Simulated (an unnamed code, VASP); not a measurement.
# Cross-check of TiNCl between VASP and the unnamed code

One calculation is typed for both programs; each brings its own data sets. How far apart do they land? The cell is taken from a series of runs on this material, whose earlier steps may have relaxed, scaled, displaced or heated it; both programs get it as it stands.

Program: the unnamed code. Level of theory: plane waves, with VASP 6.6.1 beside it; HSE06. Results are calculated unless marked as measured.

## 1. The structure

The cell holds 6 atoms: 2 Cl, 2 Ti and 2 N. Its edges and angles: a = 3.213 Å, b = 3.902 Å, c = 33.500 Å, α = 90.0°, β = 90.0°, γ = 90.0°. It derives from TiNCl. Vacuum lies along c.

## 2. The unnamed code: single point, HSE06

The unnamed code runs on its PAW soft_1 files.

A single point takes one fixed geometry, so differences don't come from the geometry; what else differs is listed under the comparison.

input.yaml reads:

```yaml
crystal:
  lattice:
    - [3.2132973075, 0.0, 0.0]
    - [0.0, 3.9022373204, 0.0]
    - [0.0, 0.0, 33.5]
  atoms:
    - { symbol: Cl, position: [0.0, 0.0, 0.4228414415] }
    - { symbol: Ti, position: [0.5, 0.0, 0.477159103] }
    - { symbol: "N", position: [0.5, 0.5, 0.4883901801] }
    - { symbol: "N", position: [0.0, 0.0, 0.5116098199] }
    - { symbol: Ti, position: [0.0, 0.5, 0.522840897] }
    - { symbol: Cl, position: [0.5, 0.5, 0.5771585585] }
  periodic: [true, true, false]
kpoints:
  mp_grid: { grid: [4, 4, 1] }
  band_path:
    path: [[0.0, 0.0, 0.0], [0.5, 0.0, 0.0], [0.5, 0.5, 0.0], [0.0, 0.5, 0.0]]
    npoints: 1
hamiltonian:
  xc: hse06
  pseudopotentials: { kind: paw, paw: { folder: soft_1 } }
scf:
  occupations: { method: fixed }
  n_extra_bands: 6
  convergence: { dr2_threshold: 1.0e-10 }
output:
  eigenvalues: true
  write_density: true
  write_potential: true
  elf: true
  volumetric_format: npy
```

Launch:

```bash
$ dft run input.yaml --threads 4 --pin off --max-ram 17510MiB --backend cpu --events-out ev --progress --plain --runs-dir out
```

Numbers of over 12 decimals in the logs are rounded to 6 here.

Output:

```text
scf.n_extra_bands = 6 over 24 filled bands (N_el = 48.0): the run solves 30 bands
Engine: dft, aarch64-unknown-linux-gnu
Pseudopotentials: kind: paw
Pseudopotential: Cl, paw, valence charge 7, recommended cutoff 420 eV (normal), soft_1/Cl.paw
Pseudopotential: Ti, paw, valence charge 12, recommended cutoff 420 eV (normal), soft_1/Ti.paw
Pseudopotential: N, paw, valence charge 5, recommended cutoff 420 eV (normal), soft_1/N.paw
Functional definition: HSE06
  parameter a = 0.25
  parameter omega = 0.11/bohr
  exchange = pbe_x - a*pbe_x_sr(omega) + a*exact_x_sr(omega)
  correlation = pbe_c
davidson cushion auto → on  (no smearing: the cushion is to keep the highest requested band from converging to the state above it; pin scf.eigensolver.cushion to override)
Crystal: 6 atoms, lattice volume = 420.058 Å³
Basis set: ecut = 420 eV, 8329 PW (Γ)
Bands: 30, of which v1, the nominal top of the filled ones, is band 24 counted from 1 (23 counted from 0)
Symmetry: 8 space group operations
Space group: Pmmn (ITA 59), of the structure as read, at distance tolerance 7.5e-5 Å
k-points: 9 of 16
Non-local potential: Cl, projectors of the file, l = 0: 2, l = 1: 2, l = 2: 1
Non-local potential: Ti, projectors of the file, l = 0: 3, l = 1: 2, l = 2: 3, l = 3: 1
Non-local potential: N, projectors of the file, l = 0: 2, l = 1: 2, l = 2: 1
PAW form: soft (Blöchl's): semilocal exchange-correlation on the pseudo side does not see the compensation charge
PAW frozen core: Cl, regenerated for the run's functional, and the local potential with it (the file was generated under x = pbe(κ = 0.804, μ = 0.219515), c = pbe(β = 0.066725))
PAW frozen core: Ti, regenerated for the run's functional, and the local potential with it (the file was generated under x = pbe(κ = 0.804, μ = 0.219515), c = pbe(β = 0.066725))
PAW frozen core: N, regenerated for the run's functional, and the local potential with it (the file was generated under x = pbe(κ = 0.804, μ = 0.219515), c = pbe(β = 0.066725))
PAW one-centre angular grid: Cl, 110 points (default); XC on 64 Gauss nodes
PAW one-centre angular grid: Ti, 590 points (default); XC on 64 Gauss nodes
PAW one-centre angular grid: N, 110 points (default); XC on 64 Gauss nodes
Initial density: superposition of atomic densities (neutral atoms: chi_scale 0, normalization atom)
Initial wavefunctions: pseudopotential atomic-orbital guess
Functional: x = pbe(κ = 0.804, μ = 0.219515), c = pbe(β = 0.066725), warm-up for x = pbe(κ = 0.804, μ = 0.219515) + 0.25 (exact − pbe) at short range (hse, ω = 0.207870 Å⁻¹), c = pbe(β = 0.066725); HSE06 as pw.x's `hse` composes it (authors' and Libxc's form: `xc: wpbeh`)
iter 1 solved again at ethr=6.92e-2 eV; its pass at ethr=1.00e-1 eV (dr2=3.32e1 eV) is discarded
SCF iter   1: F=—  HF=-7943.335886 eV  |F-HF|=—  |Δ(HF+E_count)|=         —  Δρ=7.89e-2  dr2=3.33e1  ethr=6.92e-2  ⟨swp⟩=2.0  Hψ=1393  notcnv=0
preconditioner: auto → none  [insulator: Δε(μ)=1.955 eV  Ē_g=9.741 eV  n_scr=42 (ndim 8)  ℏωp=10.2 eV  f_vac=0.749]
SCF iter   2: F=—  HF=-7947.671944 eV  |F-HF|=—  |Δ(HF+E_count)|=    4.34e0  Δρ=1.34e-1  dr2=9.11e1  ethr=6.92e-2  ⟨swp⟩=4.0  Hψ=759  notcnv=0  recentre
SCF iter   3: F=—  HF=-7936.383081 eV  |F-HF|=—  |Δ(HF+E_count)|=    1.13e1  Δρ=2.87e-2  dr2=4.34e0  ethr=6.92e-2  ⟨swp⟩=3.7  Hψ=720  notcnv=0
SCF iter   4: F=—  HF=-7935.632307 eV  |F-HF|=—  |Δ(HF+E_count)|=   7.51e-1  Δρ=1.14e-2  dr2=5.33e-1  ethr=9.04e-3  ⟨swp⟩=2.4  Hψ=600  notcnv=0
SCF iter   5: F=—  HF=-7935.587772 eV  |F-HF|=—  |Δ(HF+E_count)|=   4.45e-2  Δρ=6.32e-3  dr2=1.61e-1  ethr=1.11e-3  ⟨swp⟩=3.9  Hψ=735  notcnv=0
SCF iter   6: F=—  HF=-7935.570759 eV  |F-HF|=—  |Δ(HF+E_count)|=   1.70e-2  Δρ=3.19e-3  dr2=4.65e-2  ethr=3.35e-4  ⟨swp⟩=2.1  Hψ=595  notcnv=0
SCF iter   7: F=—  HF=-7935.564517 eV  |F-HF|=—  |Δ(HF+E_count)|=   6.24e-3  Δρ=1.00e-3  dr2=5.26e-3  ethr=9.69e-5  ⟨swp⟩=2.9  Hψ=611  notcnv=0
SCF iter   8: F=—  HF=-7935.563941 eV  |F-HF|=—  |Δ(HF+E_count)|=   5.76e-4  Δρ=4.81e-4  dr2=1.20e-3  ethr=1.10e-5  ⟨swp⟩=3.3  Hψ=671  notcnv=0
iter 9 solved again at ethr=3.06e-8 eV; its pass at ethr=2.50e-6 eV (dr2=1.47e-5 eV) is discarded
[...]
eigensolver tolerance schedule calibrated: the retry pair's looser diagonalisation under-reported the residual by θ = 0.21 (0.11/decade); ethr = c·dr2/N_el runs at the constant in force after the calibration composes with the one it found (an armed cap, an earlier calibration), c = 8.2e-2
SCF 1 stopped early in 9 iterations: F = -7935.563705 eV  dr2 = 1.86e-5
[...]
Frozen-core exchange: fock
[...]
preconditioner: auto → none  [insulator: Δε(μ)=2.111 eV  Ē_g=10.634 eV  n_scr=42 (ndim 8)  ℏωp=10.2 eV  f_vac=0.755]
[...]
SCF 2 stopped early in 10 iterations: F = -7936.064907 eV  dr2 = 3.29e-6
hybrid outer 1: dexx = +4.335e-2 eV, tail = 1.11e-4 eV
Exchange kernel: α = 0.2500, screened, ω = 0.2079 Å⁻¹, Wigner–Seitz truncation, v(0) = 1025.5629 eV·Å³, q-mesh 4×4×1, nearest image of the exchange supercell L = 12.85 Å, pair-density grid 18×24×160, without the augmentation charges, whose exchange is taken in its separable form by FFT convolution over the k-point mesh (sized by the pseudopotential files, 24×27×225 at the most), smooth part of the exact exchange by density-matrix convolution
Frozen-core exchange: fock
SCF iter   1: F=—  HF=-7936.063800 eV  |F-HF|=—  |Δ(HF+E_count)|=         —  Δρ=3.48e-5  dr2=2.45e-6  ethr=1.16e-6  ⟨swp⟩=4.0  Hψ=702  notcnv=0
preconditioner: auto → none  [insulator: Δε(μ)=1.608 eV  Ē_g=10.072 eV  n_scr=42 (ndim 8)  ℏωp=10.2 eV  f_vac=0.756]
SCF iter   2: F=—  HF=-7936.063801 eV  |F-HF|=—  |Δ(HF+E_count)|=   6.32e-7  Δρ=1.45e-5  dr2=6.34e-7  ethr=4.09e-9  ⟨swp⟩=5.1  Hψ=1015  notcnv=0
SCF iter   3: F=—  HF=-7936.063804 eV  |F-HF|=—  |Δ(HF+E_count)|=   3.42e-6  Δρ=7.75e-6  dr2=2.94e-7  ethr=7.39e-10  ⟨swp⟩=6.3  Hψ=1040  notcnv=0  defer=2
iter 4 solved again at ethr=6.59e-12 eV; its pass at ethr=6.01e-10 eV (dr2=3.16e-9 eV) is discarded
SCF iter   4: F=—  HF=-7936.063804 eV  |F-HF|=—  |Δ(HF+E_count)|=   7.51e-8  Δρ=1.17e-6  dr2=1.04e-8  ethr=6.59e-12  ⟨swp⟩=3.9  Hψ=1487  notcnv=0
eigensolver tolerance schedule: the retry pair's looser diagonalisation over-reported the residual by 0.13 of it (diagonalisation noise at 0.13 of the residual, at the tolerance the schedule requests for it); recorded, not acted on — ethr = c·dr2/N_el stays at c = 1.0e-1
SCF iter   5: F=—  HF=-7936.063804 eV  |F-HF|=—  |Δ(HF+E_count)|=   9.43e-8  Δρ=1.40e-6  dr2=8.66e-9  ethr=5.84e-12  ⟨swp⟩=7.2  Hψ=1286  notcnv=0  defer=23  reapply=3
SCF iter   6: F=—  HF=-7936.063804 eV  |F-HF|=—  |Δ(HF+E_count)|=   2.40e-9  Δρ=1.04e-7  dr2=1.07e-9  ethr=5.84e-12  ⟨swp⟩=4.1  Hψ=803  notcnv=0
SCF iter   7: F=—  HF=-7936.063804 eV  |F-HF|=—  |Δ(HF+E_count)|=   6.55e-9  Δρ=3.12e-7  dr2=3.00e-10  ethr=1.84e-12 (applied; sched 1.00e-12)  ⟨swp⟩=8.6  Hψ=1173  notcnv=0  reapply=3
SCF iter   8: F=—  HF=-7936.063804 eV  |F-HF|=—  |Δ(HF+E_count)|=  2.33e-10  Δρ=4.07e-8  dr2=1.60e-10  ethr=1.10e-12 (applied; sched 1.00e-12)  ⟨swp⟩=2.8  Hψ=611  notcnv=0
SCF iter   9: F=-7936.063804 eV  HF=-7936.063804 eV  |F-HF|=8.00e-11  |Δ(HF+E_count)|=  8.06e-10  Δρ=1.10e-7  dr2=3.63e-11  ethr=1.62e-12 (applied; sched 1.00e-12)  ⟨swp⟩=7.9  Hψ=845  notcnv=0
SCF 3 converged in 9 iterations: F = -7936.063804 eV  dr2 = 3.63e-11
hybrid outer 2: dexx = +3.721e-6 eV, tail = 4.55e-8 eV, Δε = 3.24e-3 eV (about 6.97e-5 eV left of the loop's levels)
NSCF: frozen V_eff on 4 k-points
WARN: The output density's exchange-correlation potential varies sharply where the density is thin. Do not read a vacuum level from v_tot or v_xc, or from such a field of the output density. On a cell that repeats whose density bears no net charge and no dipole along the vacuum's axis use v_es (v_loc + v_h of the components); under efield.dipole_correction with no amplitude use v_es + v_field, which holds any externa [...]
hybrid SCF converged: 2 outer / 19 inner (+9 warm-up), last move |dexx| = 3.72e-6 eV, tail = 4.55e-8 eV
Stability not checked: this state was not tested for a lower state beside it, because the functional holds exact exchange (a hybrid, or Hartree-Fock), whose exchange loop this test does not read (fock_operator; see scf.lower_state_search)
Free energy (F): -7936.063804 eV
Frozen-core exchange: fock
Harris-Foulkes:  -7936.063804 eV  (|F-HF|=8.00e-11)
Internal energy: -7936.063804 eV  (E = F + TS)
E sigma→0 (E₀):  -7936.063804 eV
Fermi energy:    -7.078283 eV
--- Per-component energies (eV) ---
  E_band       = -1237.889625
  E_kinetic    = 1123.934329
  E_local      = -112375.833888  (includes V_loc(G=0)·N_el)
  E_nonlocal   = 242.785159
  E_hartree    = 55462.351259
  E_xc         = -457.638952
  E_vxc        = -541.470428  (∫ρ·V_xc dr)
  E_exx        = -137.154750  (= α·E_x^exact, valence–valence)
  E_paw        = -3628.501214  (= ΣΔE_a)
  E_vpaw       = -337.700586  (= ΣTr[D̂ρ^β])
  E_aug_tail   = 0.001911  (compensation charges beyond the density's cutoff)
  E_ewald      = 51834.602811
  E_core_change = -0.610469  (= ΣΔE_core)
  E_smearing   = -0.000000  (= −TS)
  E_closure    = -0.000000  (closes the sum)
  Σ components = -7936.063804   (vs F -7936.063804, Δ=-9.09e-13)
--- Band table (eV; the first three rows and the last of 9) ---
  k-point 0: bands = [... 20 lower, -9.5647, -9.1204, -8.1020, -7.0783, -5.4705, -4.1519, -3.7272, -3.6154, ... 2 higher]
  k-point 1: bands = [... 20 lower, -9.2310, -9.0803, -8.8682, -8.6266, -4.4291, -4.1694, -4.0951, -3.6784, ... 2 higher]
  k-point 2: bands = [... 20 lower, -9.2704, -9.2704, -8.9549, -8.9549, -4.4650, -4.4650, -3.5067, -3.5067, ... 2 higher]
  k-point 8: bands = [... 20 lower, -9.8329, -9.8329, -9.5713, -9.5713, -3.7852, -3.7852, -3.6497, -3.6497, ... 2 higher]
  the weakly bound empty levels are not read free of the cell's end (exact_exchange)
```

Wall time 2.8 min (4 threads of Arm Neoverse N1, shared host); peak memory 6.7 GiB.

## 3. VASP: single point, HSE06

The same cell, functional and mesh now go to VASP, with its own data sets.

Lines of VASP's logs that name or quote its potential files are left out.

The run reads the wave functions of an earlier VASP run, which isn't shown here.

INCAR reads:

```
SYSTEM = TiNCl
PREC = Accurate
ENCUT = 520
EDIFF = 1E-06
NELM = 100
ISMEAR = 0
SIGMA = 0.01
LREAL = .FALSE.
ALGO = Normal
LHFCALC = .TRUE.
AEXX = 0.25
GGA = PE
HFSCREEN = 0.208
LASPH = .TRUE.
NBANDS = 30
PRECFOCK = Fast
LORBIT = 11
LWAVE = .FALSE.
LCHARG = .FALSE.
KPAR = 2
NCORE = 4
ISIF = 2
LDIPOL = .TRUE.
IDIPOL = 3
DIPOL = 0.5 0.5 0.5
LVHAR = .TRUE.
```

POSCAR reads:

```
TiNCl
1.0
    3.2132973075      0.0000000000      0.0000000000
    0.0000000000      3.9022373204      0.0000000000
    0.0000000000      0.0000000000     33.5000000000
Cl Ti N
2 2 2
Direct
    0.0000000000      0.0000000000      0.4228414415
    0.5000000000      0.5000000000      0.5771585585
    0.5000000000      0.0000000000      0.4771591030
    0.0000000000      0.5000000000      0.5228408970
    0.5000000000      0.5000000000      0.4883901801
    0.0000000000      0.0000000000      0.5116098199
```

KPOINTS reads:

```
Automatic mesh
0
Gamma
4 4 1
0 0 0
```

PAW data sets: Cl, Ti_sv and N (PBE family, release 64).

Launch:

```bash
$ mpirun -np 8 vasp_std
```

Output:

```text
[banner, memory and clock lines left out]
running    8 mpi-ranks, on    1 nodes
 distrk:  each k-point on    4 cores,    2 groups
 distr:  one band on    4 cores,    1 groups

 POSCAR found type information on POSCAR ClTiN
 POSCAR found :  3 types and       6 ions
 LDA part: xc-table for (Slater+PW92), standard interpolation
 found WAVECAR, reading the header
 POSCAR, INCAR and KPOINTS ok, starting setup
 FFT: planning ... GRIDC
 FFT: planning ... GRID_SOFT
 FFT: planning ... GRID
 reading WAVECAR
 the WAVECAR file was read successfully
 initial charge from wavefunction
 entering main loop
       N       E                     dE             d eps       ncg     rms          rms(c)
DAV:   1    -0.551931289577E+02   -0.55193E+02   -0.24353E+00   558   0.136E+01    0.403E+00
DAV:   2    -0.549966776392E+02    0.19645E+00   -0.62179E-01   650   0.977E+00    0.135E+00
DAV:   3    -0.550209391534E+02   -0.24262E-01   -0.18872E-01   730   0.324E+00    0.958E-01
DAV:   4    -0.550132623533E+02    0.76768E-02   -0.34893E-02   730   0.176E+00    0.437E-01
DAV:   5    -0.550153910452E+02   -0.21287E-02   -0.10063E-02   680   0.612E-01    0.289E-01
DAV:   6    -0.550149509561E+02    0.44009E-03   -0.15307E-03   682   0.409E-01    0.151E-01
DAV:   7    -0.550151392682E+02   -0.18831E-03   -0.93757E-04   712   0.175E-01    0.101E-01
DAV:   8    -0.550151682606E+02   -0.28992E-04   -0.11829E-04   706   0.130E-01    0.556E-02
DAV:   9    -0.550152045564E+02   -0.36296E-04   -0.57854E-05   640   0.563E-02    0.337E-02
DAV:  10    -0.550152243359E+02   -0.19780E-04   -0.94498E-06   666   0.317E-02    0.205E-02
DAV:  11    -0.550152402034E+02   -0.15867E-04   -0.55026E-06   612   0.145E-02    0.136E-02
DAV:  12    -0.550152514839E+02   -0.11280E-04   -0.10875E-06   386   0.107E-02    0.859E-03
DAV:  13    -0.550152598069E+02   -0.83231E-05   -0.12035E-06   352   0.752E-03    0.578E-03
DAV:  14    -0.550152662986E+02   -0.64916E-05   -0.54011E-07   320   0.547E-03    0.408E-03
DAV:  15    -0.550152713057E+02   -0.50071E-05   -0.48898E-07   294   0.432E-03    0.315E-03
DAV:  16    -0.550152753827E+02   -0.40770E-05   -0.34814E-07   314   0.343E-03    0.261E-03
DAV:  17    -0.550152784266E+02   -0.30439E-05   -0.28718E-07   276   0.294E-03    0.227E-03
DAV:  18    -0.550152810245E+02   -0.25979E-05   -0.22874E-07   294   0.252E-03    0.203E-03
DAV:  19    -0.550152829421E+02   -0.19177E-05   -0.19773E-07   270   0.210E-03    0.187E-03
DAV:  20    -0.550152844981E+02   -0.15559E-05   -0.15502E-07   288   0.184E-03    0.174E-03
DAV:  21    -0.550152856459E+02   -0.11478E-05   -0.13566E-07   282   0.156E-03    0.164E-03
DAV:  22    -0.550152865472E+02   -0.90125E-06   -0.11141E-07   282   0.140E-03
   1 F= -.55015287E+02 E0= -.55015287E+02  d E =-.126524-148
```

[end of part 1 of 2]

[Lines on the potential files, build, host, timing and source positions are cut from VASP's logs without a mark.]

[Logs are printed without paths, hosts, clocks, repeated set-up lines and the standing remarks that a program may print on its own settings, such as how far it seeks lower states.]

[Hosts, paths, dates, database ids (printed as entryN), source tags and the programs' standing remarks are cut or masked in the printed files.]

[VASP runs that did not converge can be left out without a line of their own.]
